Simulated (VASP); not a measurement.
# GaNi (Pm-3m) in VASP: a series of runs

Runs on GaNi. Level: r2SCAN. Tasks: single point.

All numbers are computed with VASP 6.6.1; they aren't measurements. Logs are shortened: lines on timing, memory, paths and dates and some standing lists are left out, and cuts for length are marked.

### Step 1. The structure

The structure is cubic, space group Pm-3m (No. 221). The conventional cell has a = 2.886 Å, b = 2.886 Å, c = 2.886 Å, α = 90.00°, β = 90.00°, γ = 90.00°. Around Ga (site symmetry m-3m) lie 8 Ni at 2.50 Å. Around Ni (site symmetry m-3m) lie 8 Ga at 2.50 Å.

### Step 2. Single point, r2SCAN, collinear spin, zero start

The input, POSCAR:

```
GaNi
1.0
    2.8860000000      0.0000000000      0.0000000000
    0.0000000000      2.8860000000      0.0000000000
    0.0000000000      0.0000000000      2.8860000000
Ga Ni
1 1
Direct
    0.0000000000      0.0000000000      0.0000000000
    0.5000000000      0.5000000000      0.5000000000
```

The input, INCAR.step1:

```
SYSTEM = GaNi
PREC = Accurate
ENCUT = 520
ISMEAR = -1
SIGMA = 0.05
LREAL = .FALSE.
LASPH = .TRUE.
NELM = 150
ISPIN = 2
MAGMOM = 0 0
NUPDOWN = 0.0
LMAXMIX = 4
NBANDS = 22
GGA = PE
ALGO = Normal
EDIFF = 1E-4
LWAVE = .TRUE.
LCHARG = .FALSE.
```

The input, INCAR.step2:

```
SYSTEM = GaNi
PREC = Accurate
ENCUT = 520
EDIFF = 1E-7
ISMEAR = -1
SIGMA = 0.05
LREAL = .FALSE.
LASPH = .TRUE.
NELM = 150
ALGO = Normal
ISIF = 2
LWAVE = .FALSE.
LCHARG = .FALSE.
ISPIN = 2
MAGMOM = 0 0
LORBIT = 11
NUPDOWN = 0.0
LMAXMIX = 4
METAGGA = R2SCAN
LMIXTAU = .TRUE.
NBANDS = 22
ISTART = 1
```

The input, KPOINTS:

```
regular mesh
0
G
  9 9 9
  0 0 0
```

Potentials or basis: VASP PAW PBE potentials, release 64 (Ga_d, Ni).

Command:

```
> cat potpaw_PBE.64/Ga_d/POTCAR potpaw_PBE.64/Ni/POTCAR > POTCAR
> cp INCAR.step1 INCAR
> mpirun -np 1 vasp_std > vasp.out
> cp INCAR.step2 INCAR
> mpirun -np 1 vasp_std > vasp.out
```

OUTCAR:

```text
SYSTEM = GaNi
   PREC = Accurate
   ENCUT = 520
   EDIFF = 1E-7
   ISMEAR = -1
   LREAL = .FALSE.
   LASPH = .TRUE.
   NELM = 150
   ISIF = 2
   ISPIN = 2
   LORBIT = 11
   NUPDOWN = 0.0
   METAGGA = R2SCAN
   ISTART = 1

 ion  position               nearest neighbor table
   1  0.000  0.000  0.000-   2 2.50   2 2.50   2 2.50   2 2.50   2 2.50   2 2.50   2 2.50   2 2.50

   2  0.500  0.500  0.500-   1 2.50   1 2.50   1 2.50   1 2.50   1 2.50   1 2.50   1 2.50   1 2.50

  LATTYP: Found a simple cubic cell.
 ALAT       =     2.8860000000

  Lattice vectors:

 A1 = (   2.8860000000,   0.0000000000,   0.0000000000)
 A2 = (   0.0000000000,   2.8860000000,   0.0000000000)
 A3 = (   0.0000000000,   0.0000000000,   2.8860000000)

Analysis of symmetry for initial positions (statically):
=====================================================================
 Subroutine PRICEL returns:
 Original cell was already a primitive cell.

 Routine SETGRP: Setting up the symmetry group for a
 simple cubic supercell.

 Subroutine GETGRP returns: Found 48 space group operations
 (whereof 48 operations were pure point group operations)
 out of a pool of 48 trial point group operations.

The static configuration has the point symmetry O_h .

Analysis of symmetry for dynamics (positions and initial velocities):
=====================================================================
 Subroutine PRICEL returns:
 Original cell was already a primitive cell.

 Routine SETGRP: Setting up the symmetry group for a
 simple cubic supercell.

 Subroutine GETGRP returns: Found 48 space group operations
 (whereof 48 operations were pure point group operations)
 out of a pool of 48 trial point group operations.

The dynamic configuration has the point symmetry O_h .

Analysis of structural, dynamic, and magnetic symmetry:
=====================================================================
 Subroutine PRICEL returns:
 Original cell was already a primitive cell.

 Routine SETGRP: Setting up the symmetry group for a
 simple cubic supercell.

 Subroutine GETGRP returns: Found 48 space group operations
 (whereof 48 operations were pure point group operations)
 out of a pool of 48 trial point group operations.

The overall configuration has the point symmetry O_h .

 Subroutine INISYM returns: Found 48 space group operations
 (whereof 48 operations are pure point group operations),
 and found     1 'primitive' translations

----------------------------------------------------------------------------------------

                                     Primitive cell

[... 110 lines left out ...]
     AMIX_MAG =   1.60;   BMIX_MAG =  1.00
  volume/ion in A,a.u.               =      12.02        81.11
  Fermi-wavevector in a.u.,A,eV,Ry     =   1.613198  3.048503 35.407925  2.602409
  Thomas-Fermi vector in A             =   2.708306
   LORBIT       =     11    0 simple, 1 ext, 2 COOP (PROOUT), +10 PAW based schemes
   METAGGA = R2SCAN    functional components
   LHFCALC =     F    Hartree Fock is set to
   AEXX    =    0.0000 exact exchange contribution
   IVDW    =     0    specifies the selected vdW correction
   LEPSILON=     F    determine dielectric tensor
   LRPA    =     F    only Hartree local field effects (RPA)
 spin polarized calculation
  energy-cutoff  :      520.00
  volume of cell :       24.04
 maximum number of plane-waves:       662
 NGX is ok and might be reduce to    24
   NGX = 11   NGY = 11   NGZ = 11

 number of electron      23.0000032 magnetization      -0.0000000

 number of electron      23.0000032 magnetization       0.0000000

 Free energy of the ion-electron system (eV)
  ---------------------------------------------------
  ext. energy  EPLUGINS =         0.00000000
  ---------------------------------------------------
  free energy    TOTEN  =       -24.13273903 eV

  energy without entropy =      -24.12371895  energy(sigma->0) =      -24.12822899

 E-fermi :   9.2995     XC(G=0): -14.4305

 val. band max:        9.2242007555   @ k =   0.3333   0.1111   0.1111
 cond. band min:       9.3131608499   @ k =   0.3333   0.2222   0.0000
 fundamental gap:      0.0889600944
 Fermi energy:         9.2995428643

 spin component 1

 k-point     1 :       0.0000    0.0000    0.0000
  band No.  band energies     occupation
      1      -6.4999      1.00000
      2      -6.4999      1.00000
      3      -6.1457      1.00000
      4      -6.1457      1.00000
      5      -6.1457      1.00000
      6      -3.4392      1.00000
[... 589 lines left out ...]
     21      33.6935      0.00000
     22      35.5459      0.00000

 [... further k-points ...]

 spin component 2

 k-point     1 :       0.0000    0.0000    0.0000
  band No.  band energies     occupation
      1      -6.4999      1.00000
      2      -6.4999      1.00000
      3      -6.1457      1.00000
      4      -6.1457      1.00000
      5      -6.1457      1.00000
      6      -3.4392      1.00000
[... 589 lines left out ...]
     21      33.6935      0.00000
     22      35.5459      0.00000

 [... further k-points ...]
[... 5 lines left out ...]
  --------------------------------------------------------------------------------------
  -------------------------------------------------------------------------------------
  Total       -0.1667111     -0.1667111     -0.1667111     -0.0000000     -0.0000000      0.0000000
  in kB      -11.1118426    -11.1118426    -11.1118426     -0.0000000     -0.0000000      0.0000000
  external PRESSURE =     -11.1118426 kB  Pullay stress =       0.0000000 kB

 VOLUME and BASIS-vectors are now :
 -----------------------------------------------------------------------------
  energy-cutoff  :      520.00
  volume of cell :       24.04
      direct lattice vectors                 reciprocal lattice vectors
     2.886000000  0.000000000  0.000000000     0.346500347  0.000000000  0.000000000
     0.000000000  2.886000000  0.000000000     0.000000000  0.346500347  0.000000000
     0.000000000  0.000000000  2.886000000     0.000000000  0.000000000  0.346500347

 POSITION                                       TOTAL-FORCE (eV/Angst)
 -----------------------------------------------------------------------------------
      0.00000      0.00000      0.00000         0.000000      0.000000      0.000000
      1.44300      1.44300      1.44300         0.000000      0.000000      0.000000
 -----------------------------------------------------------------------------------
    total drift:                                0.000000      0.000000     -0.000000

  FREE ENERGIE OF THE ION-ELECTRON SYSTEM (eV)
  ---------------------------------------------------
  free  energy   TOTEN  =       -24.1327390336 eV

  energy  without entropy=      -24.1237189453  energy(sigma->0) =      -24.12822899

 total charge

# of ion       s       p       d       tot
------------------------------------------
    1        0.811   0.870  10.041  11.722
    2        0.441   0.494   8.515   9.450
--------------------------------------------------
tot          1.252   1.363  18.557  21.172

 magnetization (x)

# of ion       s       p       d       tot
------------------------------------------
    1       -0.000   0.000  -0.000  -0.000
    2        0.000  -0.000   0.000   0.000
--------------------------------------------------
tot          0.000   0.000   0.000   0.000
```

OSZICAR.step1:

```text
N       E                     dE             d eps       ncg     rms          rms(c)
DAV:   1     0.115731641018E+03    0.11573E+03   -0.10629E+04  3620   0.186E+03
DAV:   2    -0.479640921410E+00   -0.11621E+03   -0.10926E+03  3160   0.324E+02
DAV:   3    -0.981254945491E+01   -0.93329E+01   -0.92096E+01  3518   0.782E+01
DAV:   4    -0.995027111031E+01   -0.13772E+00   -0.13765E+00  3506   0.982E+00
DAV:   5    -0.995307583674E+01   -0.28047E-02   -0.28046E-02  3900   0.135E+00    0.921E+00
DAV:   6    -0.106715669581E+02   -0.71849E+00   -0.14468E+01  3586   0.447E+01    0.108E+01
DAV:   7    -0.910446972838E+01    0.15671E+01   -0.44368E+00  3626   0.310E+01    0.146E+00
DAV:   8    -0.908925269378E+01    0.15217E-01   -0.81206E-02  4492   0.283E+00    0.815E-01
DAV:   9    -0.908095727948E+01    0.82954E-02   -0.19262E-02  3754   0.174E+00    0.900E-02
DAV:  10    -0.908073035052E+01    0.22693E-03   -0.73540E-04  4290   0.287E-01    0.464E-02
DAV:  11    -0.908072584571E+01    0.45048E-05   -0.28112E-05  2252   0.641E-02
   1 F= -.90807258E+01 E0= -.90759178E+01  d E =-.961618E-02  mag=    -0.0000
```

It took 84 s on 1 thread of Intel Xeon Platinum 8488C (Sapphire Rapids), shared host; peak memory 0.17 GiB.

What came out:

```yaml
Free_energy: -24.1327 eV
Pressure: -1.1 GPa
Net_moment: 0.00 μB per cell
Valence_electrons_inside_the_program's_atomic_spheres: Ga 11.72; Ni 9.45
```

Caveat: the PAW data sets were made with another functional, which shifts forces and pressure a little; the total moment is fixed, so each spin has its own Fermi level.

### Step 3. Single point, r2SCAN, collinear spin, twin_end start

POSCAR is that of step 2.

The input, INCAR.step1:

```
ALGO = Normal
EDIFF = 1E-4
ENCUT = 520
GGA = PE
ISMEAR = -1
ISPIN = 2
LASPH = True
LCHARG = False
LMAXMIX = 4
LREAL = False
LWAVE = True
MAGMOM = 0.03 0.36
NBANDS = 22
NELM = 150
NUPDOWN = 0.4
PREC = Accurate
SIGMA = 0.05
```

The input, INCAR.step2:

```
ALGO = Normal
EDIFF = 1E-7
ENCUT = 520
ISIF = 2
ISMEAR = -1
ISPIN = 2
ISTART = 1
LASPH = True
LCHARG = False
LMAXMIX = 4
LMIXTAU = True
LORBIT = 11
LREAL = False
LWAVE = False
MAGMOM = 0.03 0.36
METAGGA = R2SCAN
NBANDS = 22
NELM = 150
NUPDOWN = 0.4
PREC = Accurate
SIGMA = 0.05
```

The input, KPOINTS:

```
k-points
0
Gamma
  9 9 9
```

Potentials or basis: VASP PAW PBE potentials, release 64 (Ga_d, Ni).

Command:

```
> cat potpaw_PBE.64/Ga_d/POTCAR potpaw_PBE.64/Ni/POTCAR > POTCAR
> cp INCAR.step1 INCAR
> mpirun -np 1 vasp_std > vasp.out
> cp INCAR.step2 INCAR
> mpirun -np 1 vasp_std > vasp.out
```

Run time: 78 s. Hardware: 1 thread of Intel Xeon Platinum 8488C (Sapphire Rapids), shared host; peak memory 0.17 GiB.

It converged, with:

```yaml
Free_energy: -24.0922 eV
Pressure: -0.5 GPa
Net_moment: 0.40 μB per cell
Site_moments: Ga +0.04; Ni +0.33 μB
Valence_electrons_inside_the_program's_atomic_spheres: Ga 11.73; Ni 9.44
```

Caveat: the PAW data sets were made with another functional, which shifts forces and pressure a little; the total moment is fixed, so each spin has its own Fermi level.

### Step 4. Single point, r2SCAN, collinear spin, twin_end start

POSCAR is that of step 3.

The input, INCAR.step1:

```
PREC = Accurate
ENCUT = 520
ISMEAR = -1
SIGMA = 0.05
LREAL = False
LASPH = True
NELM = 150
ISPIN = 2
MAGMOM = 0.1 0.79
NUPDOWN = 0.9
LMAXMIX = 4
NBANDS = 22
GGA = PE
ALGO = Normal
EDIFF = 1E-4
LWAVE = True
LCHARG = False
```

The input, INCAR.step2:

```
PREC = Accurate
ENCUT = 520
EDIFF = 1E-6
ISMEAR = -1
SIGMA = 0.05
LREAL = False
LASPH = True
NELM = 150
ALGO = Normal
ISIF = 2
LWAVE = False
LCHARG = True
ISPIN = 2
MAGMOM = 0.1 0.79
LORBIT = 11
NUPDOWN = 0.9
LMAXMIX = 4
METAGGA = R2SCAN
LMIXTAU = True
LELF = True
LVHAR = True
NBANDS = 22
ISTART = 1
```

The input, KPOINTS:

```
regular mesh
0
Gamma
  9 9 9
```

Command:

```
> cat potpaw_PBE.64/Ga_d/POTCAR potpaw_PBE.64/Ni/POTCAR > POTCAR
> cp INCAR.step1 INCAR
> mpirun -np 1 vasp_std > vasp.out
> cp INCAR.step2 INCAR
> mpirun -np 1 vasp_std > vasp.out
```

It took 85 s on 1 thread of Intel Xeon Platinum 8488C (Sapphire Rapids), shared host; peak memory 0.18 GiB.

The run converged. Its results:

| Quantity | Value |
| --- | --- |
| Free energy | -23.7820 eV |
| Pressure | 3.4 GPa |
| Net moment | 0.90 μB per cell |
| Site moments | Ga +0.13; Ni +0.72 μB |
| Valence electrons inside the program's atomic spheres | Ga 11.75; Ni 9.40 |

Caveat: the PAW data sets were made with another functional, which shifts forces and pressure a little; the total moment is fixed, so each spin has its own Fermi level.

### Step 5. Overview

```tsv
spin	fixed moment (μB)	pressure (GPa)	moment (μB)
collinear, zero start	0.0	-1.1	0.00
collinear, twin_end start	0.4	-0.5	0.40
collinear, twin_end start	0.9	3.4	0.90
```

Alike in all rows: task single point; level r2SCAN; potentials or basis VASP PAW PBE potentials, release 64 (Ga_d, Ni); cell as given; k mesh 9 × 9 × 9; cutoff (eV) 520; smearing fermi-dirac 0.05 eV.

Caveats: the PAW data sets were made with another functional, which shifts forces and pressure a little; the total moment is fixed, so each spin has its own Fermi level.

Total energies depend on the potentials used, so only differences within one code and one set of settings carry meaning.
